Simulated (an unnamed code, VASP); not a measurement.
# MoP: VASP beside the unnamed code, part 2 of 2

Wanted: the spread between two codes on one cell, functional and k mesh. The cell is taken from a series of VASP runs on this material, whose earlier steps may have relaxed, scaled or displaced it; both programs get it as it stands.

VASP 6.6.1 and the unnamed code.

So far. Step 2 (unnamed code: single point, PBEsol): The run ends at a pressure of 0.17 GPa.

**6. VASP: band structure, PBEsol, spin-orbit coupling**

Level of this step: PBEsol, spin-orbit coupling; plane waves and PAW (Mo_sv, P) (VASP).

The same cell, functional, mesh and smearing now go to VASP, with its own data sets and cutoff.

INCAR reads:

```
SYSTEM = MoP
PREC = Accurate
ENCUT = 400
EDIFF = 1E-06
NELM = 100
ISMEAR = 0
SIGMA = 0.05
LREAL = .FALSE.
ALGO = Normal
GGA = PS
LNONCOLLINEAR = .TRUE.
MAGMOM = 0 0 0 0 0 0
NBANDS = 30
GGA_COMPAT = .FALSE.
LASPH = .TRUE.
LSORBIT = .TRUE.
LMAXMIX = 4
LORBIT = 11
LWAVE = .FALSE.
LCHARG = .FALSE.
KPAR = 2
```

POSCAR reads:

```
MoP
1.0
    3.1992169791      0.0000000000      0.0000000000
   -1.5996084895      2.7706031761      0.0000000000
    0.0000000000      0.0000000000      3.1824199546
Mo P
1 1
Direct
    0.0000000000      0.0000000000      0.0000000000
    0.3333333333      0.6666666667      0.5000000000
```

KPOINTS reads:

```
Automatic mesh
0
Gamma
7 7 6
0 0 0
```

KPOINTS_OPT reads:

```
Line mode
16
Line-mode
Reciprocal
  0.00000000   0.00000000   0.00000000 GAMMA
  0.50000000   0.00000000   0.00000000 M

  0.50000000   0.00000000   0.00000000 M
  0.33333333   0.33333333   0.00000000 K

  0.33333333   0.33333333   0.00000000 K
  0.00000000   0.00000000   0.00000000 GAMMA

  0.00000000   0.00000000   0.00000000 GAMMA
  0.00000000   0.00000000   0.50000000 A

  0.00000000   0.00000000   0.50000000 A
  0.50000000   0.00000000   0.50000000 L

  0.50000000   0.00000000   0.50000000 L
  0.33333333   0.33333333   0.50000000 H

  0.33333333   0.33333333   0.50000000 H
  0.00000000   0.00000000   0.50000000 A

  0.50000000   0.00000000   0.50000000 L
  0.50000000   0.00000000   0.00000000 M

  0.33333333   0.33333333   0.00000000 K
  0.33333333   0.33333333   0.50000000 H
```

The projector-augmented-wave data sets are Mo_sv and P (PBE family, release 64).

Run with:

```bash
$ mpirun -np 2 vasp_ncl
```

Numbers of over 12 decimals in the logs are rounded to 6 here.

The program printed:

```text
[banner, memory and clock lines left out]
running    2 mpi-ranks, on    1 nodes
[...]
[... a notice as in an earlier step ...]

 LDA part: xc-table for (Slater+PW92), standard interpolation
 POSCAR, INCAR and KPOINTS ok, starting setup
[...]
entering main loop
       N       E                     dE             d eps       ncg     rms          rms(c)
DAV:   1     0.133181601878E+03    0.13318E+03   -0.90669E+03  2928   0.103E+03
DAV:   2    -0.159186163924E+02   -0.14910E+03   -0.14453E+03  3264   0.332E+02
DAV:   3    -0.201732660732E+02   -0.42546E+01   -0.41949E+01  3582   0.530E+01
DAV:   4    -0.202067299793E+02   -0.33464E-01   -0.33447E-01  3232   0.484E+00
[...]
DAV:  11    -0.191584527304E+02    0.45327E-05   -0.70818E-05  3220   0.868E-02    0.215E-02
DAV:  12    -0.191584516299E+02    0.11005E-05   -0.47584E-06  3132   0.213E-02    0.502E-03
DAV:  13    -0.191584515832E+02    0.46623E-07   -0.13269E-07  1656   0.310E-03
   1 F= -.19158452E+02 E0= -.19157623E+02  d E =-.165662E-02  mag=    -0.0000    -0.0000    -0.0000
 Start KPOINTS_OPT (optional k-point list driver)
k-point batch [1-48\144]
       N       E                     dE             ncg
DAV:   1    -0.519106177472E+00   -0.17989E+05     2920
DAV:   2    -0.743377022429E+04   -0.74333E+04     3354
DAV:   3    -0.762943196934E+04   -0.19566E+03     3474
DAV:   4    -0.763106723745E+04   -0.16353E+01     3204
DAV:   5    -0.763108424462E+04   -0.17007E-01     3394
DAV:   6    -0.763108450612E+04   -0.26150E-03     3304
DAV:   7    -0.763108451096E+04   -0.48367E-05     3122
DAV:   8    -0.763108451111E+04   -0.15281E-06     2372
[...]
k-point batch [97-144\144]
       N       E                     dE             ncg
DAV:   1    -0.404444436466E+03   -0.32047E+05     2928
DAV:   2    -0.750427589172E+04   -0.70998E+04     3312
DAV:   3    -0.769050131016E+04   -0.18623E+03     3528
DAV:   4    -0.769196575716E+04   -0.14644E+01     3136
DAV:   5    -0.769198151356E+04   -0.15756E-01     3340
DAV:   6    -0.769198178149E+04   -0.26793E-03     3256
DAV:   7    -0.769198178609E+04   -0.45998E-05     2986
DAV:   8    -0.769198178625E+04   -0.15763E-06     1996
```

OUTCAR, selected parts (step 6):

```text
  Total        0.1418795      0.1418795     -0.2733222      0.0000000      0.0000000      0.0000000
  in kB        8.0585086      8.0585086    -15.5242242      0.0000000      0.0000000      0.0000000
  external PRESSURE =       0.1975977 kB  Pullay stress =       0.0000000 kB

 POSITION                                       TOTAL-FORCE (eV/Angst)
 -----------------------------------------------------------------------------------
      0.00000      0.00000      0.00000         0.000000     -0.000000      0.000000
     -0.00000      1.84707      1.59121        -0.000000      0.000000      0.000000
 -----------------------------------------------------------------------------------
    total drift:                               -0.000000      0.000000      0.000000

  FREE ENERGIE OF THE ION-ELECTRON SYSTEM (eV)
  ---------------------------------------------------
  free  energy   TOTEN  =       -19.1584515832 eV

  energy  without entropy=      -19.1567949643  energy(sigma->0) =      -19.15762327

 magnetization (x)
# of ion       s       p       d       tot
------------------------------------------
    1        0.000  -0.000   0.000   0.000
    2        0.000   0.000   0.000   0.000
--------------------------------------------------
tot          0.000  -0.000   0.000   0.000

 magnetization (y)
# of ion       s       p       d       tot
------------------------------------------
    1       -0.000   0.000   0.000  -0.000
    2        0.000   0.000   0.000   0.000
--------------------------------------------------
tot         -0.000   0.000   0.000  -0.000

 magnetization (z)
# of ion       s       p       d       tot
------------------------------------------
    1        0.000   0.000   0.000   0.000
    2        0.000  -0.000   0.000  -0.000
--------------------------------------------------
tot          0.000  -0.000   0.000  -0.000

[... 1 part as in an earlier step ...]

[... 2 further parts left out ...]
[key lines of the parts left out:]
E-fermi :  12.0082
```

The run ends at a pressure of 0.02 GPa.

**7. Comparison**

What differs besides the data sets and the points named for the pairs above, as far as they apply: spin-orbit coupling enters by fully relativistic files in the unnamed code and inside the spheres in VASP. Total energies have different zeros and are not compared.

Compared:

```tsv
quantity	unnamed code	VASP	difference
pressure (GPa)	0.12	0.02	+0.10
```

Levels from 3 eV below to 2 eV above the Fermi level differ by 3 meV r.m.s. and 7 meV at most; each VASP level is matched to the nearest of the unnamed code, which flatters the figure a little. The unnamed code's pressure holds a Pulay correction of 0.04 GPa; VASP's holds none.

**8. What came out**

* difference in pressure (single point, PBEsol): 0.12 GPa
* r.m.s. difference of levels near the Fermi level (band structure, PBEsol, spin-orbit coupling): 2.9 meV

The difference in pressure is 0.12 GPa (single point, PBEsol), within the 1 GPa picked in this series as the mark of a large difference. Such differences can come from data sets, numerical settings and the points named under the comparisons, not from the functional's error against experiment.

[Lines on the potential files, build, host, timing and source positions are cut from VASP's logs without a mark.]

[Logs are printed without paths, hosts, clocks, repeated set-up lines and the standing remarks that a program may print on its own settings, such as how far it seeks lower states.]

[Hosts, paths, dates, database ids (printed as entryN), source tags and the programs' standing remarks are cut or masked in the printed files.]
